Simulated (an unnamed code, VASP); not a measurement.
# NiHO2: VASP beside the unnamed code

Wanted: the spread between two codes on one cell, functional and k mesh. Of the first pair: The structure shown is the start of the unnamed-code relaxation below; VASP solves that cell, so the two are compared at the walk's first step.

Method: plane waves, with VASP 6.6.1 beside it; PBE, in the unnamed code.

## Step 1: The starting structure

The cell holds 4 atoms: 1 Ni, 2 O and 1 H. Its edges and angles: a = 3.032 Å, b = 3.032 Å, c = 29.902 Å, α = 90.0°, β = 90.0°, γ = 56.1°. It derives from NiHO2. As first built, before any earlier steps moved the atoms or strained the cell (in the runner's words): one layer cut from layered NiHO2 (space group Cm). Vacuum lies along c. The height across the vacuum is the one that the program set for its solve, not the one typed.

## Step 2: unnamed code: relaxation, PBE

The unnamed code runs on its default PAW (the set named soft_2) files.

The two programs are compared at the cell with which this relaxation starts, whose forces are those of its first step.

Contents of input.yaml:

```yaml
crystal:
  lattice:
    - [3.03225298, 0.0, 0.0]
    - [1.69054592, 2.51726293, 0.0]
    - [0.0, 0.0, 19.05109177]
  atoms:
    - { symbol: Ni, position: [0.64932007, 0.64932007, 0.47126522], spin: 1.0 }
    - { symbol: O, position: [0.0, 0.0, 0.52398571] }
    - { symbol: O, position: [0.29886798, 0.29886798, 0.41992344] }
    - { symbol: H, position: [0.03902618, 0.03902618, 0.58007656] }
  periodic: [true, true, false]
magnetization:
  spin_polarized: true
kpoints:
  mp_grid: { grid: [10, 10, 1] }
scf:
  occupations: { method: fermi_dirac, width: 0.05 }
hamiltonian:
  xc: pbe
  pseudopotentials: { kind: paw }
output:
  forces: true
  stress: true
relax:
  f_tol: 0.02
  max_steps: 50
  cell: {}
```

The run is started by

```
$ dft run input.yaml --threads 4 --pin off --max-ram 8192MiB --backend cpu --events-out ev --progress --plain --runs-dir out
```

Numbers of over 12 decimals in the logs are rounded to 6 here.

The log of the run:

```text
Warning: crystal.periodic: the lattice vector that does not repeat stood 0.000° off the slab's normal, 19.051 Å along it as the deck builds it. The run solves the slab on a vector along the normal, 29.902 Å long, with every atom where it was (on the deck's vector they left 16.00 Å outside them, and the widest stretch free of ions among them is 1.07 Å). A fractional position that the run reports is one of the run's ce [...]
crystal.periodic: the lattice vector that does not repeat stood 0.000° off the slab's normal, 19.051 Å along it as the deck builds it. The run solves the slab on a vector along the normal, 29.902 Å long, with every atom where it was (on the deck's vector they left 16.00 Å outside them, and the widest stretch free of ions among them is 1.07 Å). A fractional position that the run reports is one of the run's cell, which [...]
Engine: dft, aarch64-unknown-linux-gnu
Pseudopotentials: kind: paw
Pseudopotential: Ni, paw, valence charge 18, recommended cutoff 420 eV (normal), Ni.paw
Pseudopotential: O, paw, valence charge 6, recommended cutoff 420 eV (normal), O.paw
Pseudopotential: H, paw, valence charge 1, recommended cutoff 420 eV (normal), H.paw
Functional definition: PBE
  parameter kappa = 0.804
  parameter beta = 0.066725
  exchange = pbe_x(kappa = kappa, mu = beta*pi^2/3)
  correlation = pbe_c(beta = beta)
Crystal: 4 atoms, lattice volume = 228.243 Å³
Basis set: ecut = 420 eV, 4407 PW (Γ), exchange–correlation on 48×48×400 points (8 copies of the dense FFT grid, shifted against one another)
Bands: 20, of which v1, the nominal top of the filled ones, is band 16 counted from 1 (15 counted from 0)
Symmetry: 2 space group operations
Space group: Cm (ITA 8), of the structure as read, at distance tolerance 6.1e-5 Å
Magnetic group: BNS 8.32 (UNI 39), of the structure as read, at distance tolerance 6.1e-5 Å
k-points: 31 of 100 (time reversal used)
Non-local potential: Ni, projectors of the file, l = 0: 3, l = 1: 2, l = 2: 3, l = 3: 1
Non-local potential: O, projectors of the file, l = 0: 2, l = 1: 2, l = 2: 1
Non-local potential: H, projectors of the file, l = 0: 2, l = 1: 1
PAW form: soft (Blöchl's): semilocal exchange-correlation on the pseudo side does not see the compensation charge
PAW one-centre angular grid: Ni, 590 points (default); XC on 64 Gauss nodes
PAW one-centre angular grid: O, 110 points (default); XC on 64 Gauss nodes
PAW one-centre angular grid: H, 110 points (default); XC on 64 Gauss nodes
Initial density: superposition of atomic densities (neutral atoms: chi_scale 0, normalization atom)
Starting moments: Σ|m| = 1 μB on 1 of 4 sites
Initial wavefunctions: pseudopotential atomic-orbital guess
Functional: x = pbe(κ = 0.804, μ = 0.219515), c = pbe(β = 0.066725)
[...]
relax step  17: F+E_penalty+E_count = -6988.21666835 eV  Δ(F+E_penalty+E_count) = +3.051e-3 eV  max|allowed force component| = 2.171e-3 eV/Å  Δτ_max = 0.0000 Å  P = -0.080 N/m  Ω = 223.897 Å³  fix = [c, alpha, beta]  reactions: c -0.000 N/m; alpha -0.000, beta -0.000 N/m/rad  stress off target by 1.09e-1 N/m on what of the cell is left free  SCF on the basis re-selected at this cell (its energy is not comparable with the rows above)  (10 SCF iters)
[...]
relax step  18: F+E_penalty+E_count = -6988.21692611 eV  Δ(F+E_penalty+E_count) = -2.578e-4 eV  max|allowed force component| = 2.222e-3 eV/Å  Δτ_max = 0.0011 Å  P = +0.001 N/m  Ω = 223.618 Å³  energy of the carried Pulay correction = +2.357e-4 eV  fix = [c, alpha, beta]  reactions: c -0.000 N/m; alpha -0.000, beta -0.000 N/m/rad  (6 SCF iters, dr2 threshold 1.76e-8 eV, accepted)
[...]
relax step  19: F+E_penalty+E_count = -6988.21673183 eV  Δ(F+E_penalty+E_count) = +1.943e-4 eV  max|allowed force component| = 2.219e-3 eV/Å  Δτ_max = 0.0000 Å  P = -0.002 N/m  Ω = 223.618 Å³  fix = [c, alpha, beta]  reactions: c -0.000 N/m; alpha -0.000, beta -0.000 N/m/rad  stress off target by 9.04e-3 N/m on what of the cell is left free  SCF on the basis re-selected at this cell (its energy is not comparable with the rows above)  (8 SCF iters)
basis re-selected at this cell: Δ(F+E_penalty+E_count) = +1.943e-4 eV, ΔP = -0.003 N/m vs the last step (what re-selecting the basis moved, of the pressure what is left beyond the Pulay correction that the steps carried, after the strain that the cell walked since its last selection, with what the two solves' SCF thresholds leave and, on support functions, any second-order correction that the steps lacked; it is no m [...]
SCF converged after 8 iterations
Magnetization: 0.9218 μB (15.9609 up, 15.0391 down)
Absolute magnetization: 0.9627 μB (∫|ρ↑−ρ↓|, with the PAW one-centre terms)
Spin contamination: 0.0056 ħ² per cell (⟨S²⟩ above its minimum at these occupations)
Per-site moments (μB) at R_I (Å): [(0.626700, 0.760935), (0.00338051, 0.403673), (0.204790, 0.760935), (0.00227336, 0.403673)]
Free energy (F): -6988.216732 eV
Harris-Foulkes:  -6988.216732 eV  (|F-HF|=9.09e-13)
Internal energy: -6988.209922 eV  (E = F + TS)
E sigma→0 (E₀):  -6988.213327 eV
Entropy (-TS):   -0.006810 eV (-1.702 meV/atom)
Fermi energy:    -5.475345 eV
--- Per-component energies (eV) ---
  E_band       = -911.167541
  E_kinetic    = 638.020078
  E_local      = -80519.962877  (includes V_loc(G=0)·N_el)
  E_nonlocal   = 732.342516
  E_hartree    = 39566.555713
  E_xc         = -238.525969
  E_vxc        = -305.441323  (∫ρ·V_xc dr)
  E_paw        = -1942.209541  (= ΣΔE_a)
  E_vpaw       = -589.241323  (= ΣTr[D̂ρ^β])
  E_aug_tail   = 0.004025  (compensation charges beyond the density's cutoff)
  E_ewald      = 34775.566134
  E_smearing   = -0.006810  (= −TS)
  E_closure    = -0.000000  (closes the sum)
  Σ components = -6988.216732   (vs F -6988.216732, Δ=0.00e0)
--- Forces (eV/Å), atoms counted from 1 ---
  atom   1  Ni    -0.00221910    -0.00118278    -0.00097020
  atom   2  O      0.00003430     0.00001828     0.00205807
  atom   3  O      0.00200946     0.00107105    -0.00105592
  atom   4  H      0.00017394     0.00009271    -0.00003251
  max |Σ_I F_I| component: 1.39e-6 eV/Å
--- 2D stress c σ (N/m, compression-positive) ---
        0.001628       0.005688       0.000000
        0.005688      -0.006012      -0.000000
        0.000000      -0.000000      -0.000000
  P = ½ c Tr σ = -0.0022 N/m
--- Relaxed structure (17 steps of the walk, 16 accepted, 2 SCFs on fresh bases) ---
  F+E_penalty+E_count = -6988.21673183 eV   max|allowed force component| = 2.219e-3 eV/Å   (the final SCF, on the basis selected at the relaxed cell)
  cell:  # Å, volume = 223.6185 Å³
    - [3.024721, 0.034333, 0]
    - [1.714849, 2.491869, 0]
    - [0, 0, 29.902184]
  atoms:
    - { symbol: Ni, position: [0.598330, 0.598330, 0.298781] }
    - { symbol: O, position: [-0.00326178, -0.00326178, 0.341253] }
    - { symbol: O, position: [0.253353, 0.253353, 0.269419] }
    - { symbol: H, position: [0.138793, 0.138793, 0.361748] }
```

Elapsed: 1.8 min, on 4 threads of Arm Neoverse V2, shared host; peak memory 0.64 GiB.

## Step 3: VASP: single point, PBE, start cell, pair 1

The same cell, functional, mesh and smearing now go to VASP, with its own data sets.

Lines of VASP's logs that name or quote its potential files are left out.

Contents of INCAR:

```
SYSTEM = NiHO2
PREC = Accurate
ENCUT = 520
EDIFF = 1E-06
NELM = 200
ISMEAR = -1
SIGMA = 0.05
LREAL = .FALSE.
ALGO = Normal
GGA = PE
NBANDS = 20
ISPIN = 2
MAGMOM = 0.63 0 0.2 0
LASPH = .TRUE.
LMAXMIX = 4
LORBIT = 11
LWAVE = .FALSE.
LCHARG = .FALSE.
ISIF = 2
LDIPOL = .TRUE.
IDIPOL = 3
DIPOL = 0.5 0.5 0.318
LVHAR = .TRUE.
GGA_COMPAT = .FALSE.
NELMDL = -8
KPAR = 2
```

Contents of POSCAR:

```
NiHO2
1.0
    3.0322530000      0.0000000000      0.0000000000
    1.6905460000      2.5172630000      0.0000000000
    0.0000000000      0.0000000000     29.9021840000
Ni O H
1 2 1
Direct
    0.6493200973      0.6493199161      0.3002495403
    0.0000000000      0.0000000000      0.3338384915
    0.2988679173      0.2988678577      0.2675389864
    0.0390262799      0.0390261169      0.3695747441
```

Contents of KPOINTS:

```
Automatic mesh
0
Gamma
10 10 1
0 0 0
```

The projector-augmented-wave data sets are Ni, O and H (PBE family, release 64).

The run is started by

```
$ mpirun -np 2 vasp_std
```

The log of the run:

```text
[banner, memory and clock lines left out]
running    2 mpi-ranks, on    1 nodes
 distrk:  each k-point on    1 cores,    2 groups
 distr:  one band on    1 cores,    1 groups

 POSCAR found type information on POSCAR NiO H
 POSCAR found :  3 types and       4 ions
 LDA part: xc-table for (Slater+PW92), standard interpolation
 POSCAR, INCAR and KPOINTS ok, starting setup
 FFT: planning ... GRIDC
 FFT: planning ... GRID_SOFT
 FFT: planning ... GRID
 WAVECAR not read
 entering main loop
       N       E                     dE             d eps       ncg     rms          rms(c)
DAV:   1     0.195007414390E+03    0.19501E+03   -0.82667E+03  2480   0.851E+02
DAV:   2     0.844052637661E+01   -0.18657E+03   -0.17153E+03  3256   0.222E+02
DAV:   3    -0.263212556645E+02   -0.34762E+02   -0.34103E+02  3288   0.108E+02
DAV:   4    -0.271882822507E+02   -0.86703E+00   -0.86410E+00  3224   0.218E+01
DAV:   5    -0.272031981345E+02   -0.14916E-01   -0.14913E-01  3188   0.256E+00
DAV:   6    -0.272037128385E+02   -0.51470E-03   -0.51469E-03  3364   0.460E-01
DAV:   7    -0.272037354086E+02   -0.22570E-04   -0.22570E-04  3504   0.812E-02
DAV:   8    -0.272037360392E+02   -0.63053E-06   -0.63057E-06  3088   0.121E-02    0.221E+01
DAV:   9    -0.291843464212E+02   -0.19806E+01   -0.51519E+01  3688   0.114E+02    0.367E+01
DAV:  10    -0.215089415959E+02    0.76754E+01   -0.25317E+01  3424   0.753E+01    0.103E+01
DAV:  11    -0.212801911761E+02    0.22875E+00   -0.57117E+00  3892   0.310E+01    0.658E+00
DAV:  12    -0.210243724667E+02    0.25582E+00   -0.10846E+00  3364   0.893E+00    0.355E+00
DAV:  13    -0.209794644945E+02    0.44908E-01   -0.24899E-01  3324   0.643E+00    0.183E+00
DAV:  14    -0.209815336721E+02   -0.20692E-02   -0.28490E-02  3120   0.289E+00    0.114E+00
[...]
DAV:  31    -0.210767684025E+02   -0.17762E-03   -0.27574E-05  2416   0.126E-02    0.478E-03
DAV:  32    -0.210768327447E+02   -0.64342E-04   -0.36035E-06  2400   0.949E-03    0.178E-03
DAV:  33    -0.210768617811E+02   -0.29036E-04   -0.26233E-06  2224   0.411E-03    0.146E-03
DAV:  34    -0.210768771255E+02   -0.15344E-04   -0.81914E-07  2252   0.335E-03    0.853E-04
DAV:  35    -0.210768846169E+02   -0.74913E-05   -0.48247E-07  2388   0.239E-03    0.107E-03
DAV:  36    -0.210768880038E+02   -0.33869E-05   -0.11824E-07  2312   0.136E-03    0.358E-04
DAV:  37    -0.210768907095E+02   -0.27057E-05   -0.28726E-07  2228   0.954E-04    0.228E-04
DAV:  38    -0.210768914786E+02   -0.76910E-06   -0.28437E-08  2348   0.601E-04
   1 F= -.21076891E+02 E0= -.21072570E+02  d E =-.864385E-02  mag=     0.9990
```

OUTCAR, selected parts (step 3):

```text
ion  position               nearest neighbor table
   1  0.649  0.649  0.300-   3 1.91   3 1.91   2 1.92   2 1.92   3 2.12   2 2.13
   2  0.000  0.000  0.334-   4 1.09   1 1.92   1 1.92   1 2.13
   3  0.299  0.299  0.268-   1 1.91   1 1.91   1 2.12
   4  0.039  0.039  0.370-   2 1.09

  LATTYP: Found a base centered orthorhombic cell.
 ALAT       =     2.8525060359
 B/A-ratio  =     1.8761643451
 C/A-ratio  =    10.4827767666

 Subroutine GETGRP returns: Found  2 space group operations
 (whereof  2 operations were pure point group operations)

The static configuration has the point symmetry C_1h.

 Found     31 irreducible k-points:

   k-points           NKPTS =     31   k-points in BZ     NKDIM =     31   number of bands    NBANDS=     20

   dimension x,y,z NGX =    24 NGY =   24 NGZ =  224
   dimension x,y,z NGXF=    48 NGYF=   48 NGZF=  448

   ENCUT  =  520.0 eV  38.22 Ry    6.18 a.u.   5.64  5.64 55.60*2*pi/ulx,y,z

   NELECT =      23.0000    total number of electrons

 k-points in reciprocal lattice and weights: Automatic mesh
   0.00000000  0.00000000  0.00000000       0.010
   0.10000000 -0.00000000  0.00000000       0.040
   0.20000000 -0.00000000  0.00000000       0.040
   0.30000000 -0.00000000  0.00000000       0.040
   0.40000000  0.00000000  0.00000000       0.040
   0.50000000 -0.00000000  0.00000000       0.020
   0.10000000  0.10000000  0.00000000       0.020
   0.20000000  0.10000000  0.00000000       0.040
   0.30000000  0.10000000  0.00000000       0.040
[...]
-0.40000000  0.40000000  0.00000000       0.020
   0.50000000  0.50000000  0.00000000       0.010

 dipolmoment           0.000000      0.000000     -0.246795 electrons x Angstroem

 average (electrostatic) potential at core
       1 -95.6072       2 -80.5374       3 -78.7357       4 -43.6105

 E-fermi :  -3.2858

 spin component 1
 k-point     1 :       0.0000    0.0000    0.0000
  band No.  band energies     occupation
    ...
      7      -5.9581      1.00000
      8      -5.9473      1.00000
      9      -5.8358      1.00000
     10      -5.6237      1.00000
     11      -4.5584      1.00000
     12      -3.2532      0.34258
     13      -3.0629      0.01146
     14      -2.4000      0.00000
     15      -1.5758      0.00000
     16      -0.9198      0.00000
    ...

 k-point     2 :       0.1000   -0.0000    0.0000
  band No.  band energies     occupation
    ...
      7      -6.5707      1.00000
      8      -6.3198      1.00000
      9      -5.5478      1.00000
     10      -5.3476      1.00000
     11      -4.4964      1.00000
     12      -3.2661      0.40276
     13      -2.9984      0.00318
     14      -2.5712      0.00000
     15      -1.3345      0.00000
     16      -0.6797      0.00000
    ...

 k-point     3 :       0.2000   -0.0000    0.0000
  band No.  band energies     occupation
    ...
      8      -6.4843      1.00000
      9      -5.4457      1.00000
     10      -5.0839      1.00000
     11      -4.5499      1.00000
     12      -3.6101      0.99848
     13      -3.0203      0.00492
     14      -2.2328      0.00000
     15      -0.6305      0.00000
     16       0.0271      0.00000
     17       1.0218      0.00000
    ...

 k-point     4 :       0.3000   -0.0000    0.0000
  band No.  band energies     occupation
    ...
      8      -6.5055      1.00000
      9      -5.3442      1.00000
     10      -5.1177      1.00000
     11      -4.9093      1.00000
     12      -3.7673      0.99993
     13      -3.0580      0.01039
     14      -1.3210      0.00000
     15       0.5199      0.00000
     16       1.1865      0.00000
     17       2.1621      0.00000
    ...

 k-point     5 :       0.4000    0.0000    0.0000
  band No.  band energies     occupation
    ...
      8      -6.7684      1.00000
      9      -5.4670      1.00000
     10      -5.3496      1.00000
     11      -5.0257      1.00000
     12      -3.7228      0.99984
     13      -2.9612      0.00151
     14      -0.1533      0.00000
     15       2.0957      0.00000
     16       2.7708      0.00000
     17       3.5386      0.00000
    ...

 k-point     6 :       0.5000   -0.0000    0.0000
  band No.  band energies     occupation
    ...
      8      -6.9236      1.00000
      9      -5.6085      1.00000
     10      -5.4630      1.00000
     11      -5.0047      1.00000
     12      -3.6819      0.99964
     13      -2.9024      0.00047
     14       0.7323      0.00000
     15       2.5694      0.00000
     16       4.1424      0.00000
     17       4.3381      0.00000
    ...

  Total       -0.1060335      0.0157334     -3.7803399     -0.0906569     -0.4097875     -0.7688319
  in kB       -0.7443152      0.1104424    -26.5365524     -0.6363771     -2.8765529     -5.3969085
  external PRESSURE =      -9.0568084 kB  Pullay stress =       0.0000000 kB

  energy-cutoff  :      520.00
  volume of cell :      228.24
      direct lattice vectors                 reciprocal lattice vectors
     3.032253000  0.000000000  0.000000000     0.329787785 -0.221479210  0.000000000
     1.690546000  2.517263000  0.000000000     0.000000000  0.397256862  0.000000000
     0.000000000  0.000000000 29.902184000     0.000000000  0.000000000  0.033442373

 POSITION                                       TOTAL-FORCE (eV/Angst)
 -----------------------------------------------------------------------------------
      3.06661      1.63451      8.97812         0.187894      0.100148     -1.667802
      0.00000      0.00000      9.98250         0.281068      0.149810      4.014640
      1.41149      0.75233      8.00000         0.025568      0.013628      0.952945
      0.18431      0.09824     11.05109        -0.494530     -0.263586     -3.299783
 -----------------------------------------------------------------------------------
    total drift:                                0.000016      0.000116     -0.000861

  FREE ENERGIE OF THE ION-ELECTRON SYSTEM (eV)
  ---------------------------------------------------
  free  energy   TOTEN  =       -21.0768914786 eV

  energy  without entropy=      -21.0682476330  energy(sigma->0) =      -21.07256956

 vacuum level on the upper side and lower side of the slab        -1.514         4.336

 total charge
# of ion       s       p       d       tot
------------------------------------------
    1        0.421   0.569   8.210   9.200
    2        1.568   3.462   0.000   5.030
    3        1.592   3.261   0.000   4.853
    4        0.522   0.061   0.000   0.584
--------------------------------------------------
tot          4.103   7.353   8.210  19.666

 magnetization (x)
# of ion       s       p       d       tot
------------------------------------------
    1        0.001   0.005   0.677   0.683
    2        0.015   0.019   0.000   0.033
    3        0.006   0.191   0.000   0.196
    4        0.008   0.001   0.000   0.008
--------------------------------------------------
tot          0.029   0.214   0.677   0.921

[... 6 further parts left out ...]
```

The magnetic state follows from one typed start and may not be the lowest.

(Part 1 of 2 ends here.)

[Lines on the potential files, build, host, timing and source positions are cut from VASP's logs without a mark.]

[Logs are printed without paths, hosts, clocks, repeated set-up lines and the standing remarks that a program may print on its own settings, such as how far it seeks lower states.]

[Hosts, paths, dates, database ids (printed as entryN), source tags and the programs' standing remarks are cut or masked in the printed files.]

[VASP runs that did not converge can be left out without a line of their own.]
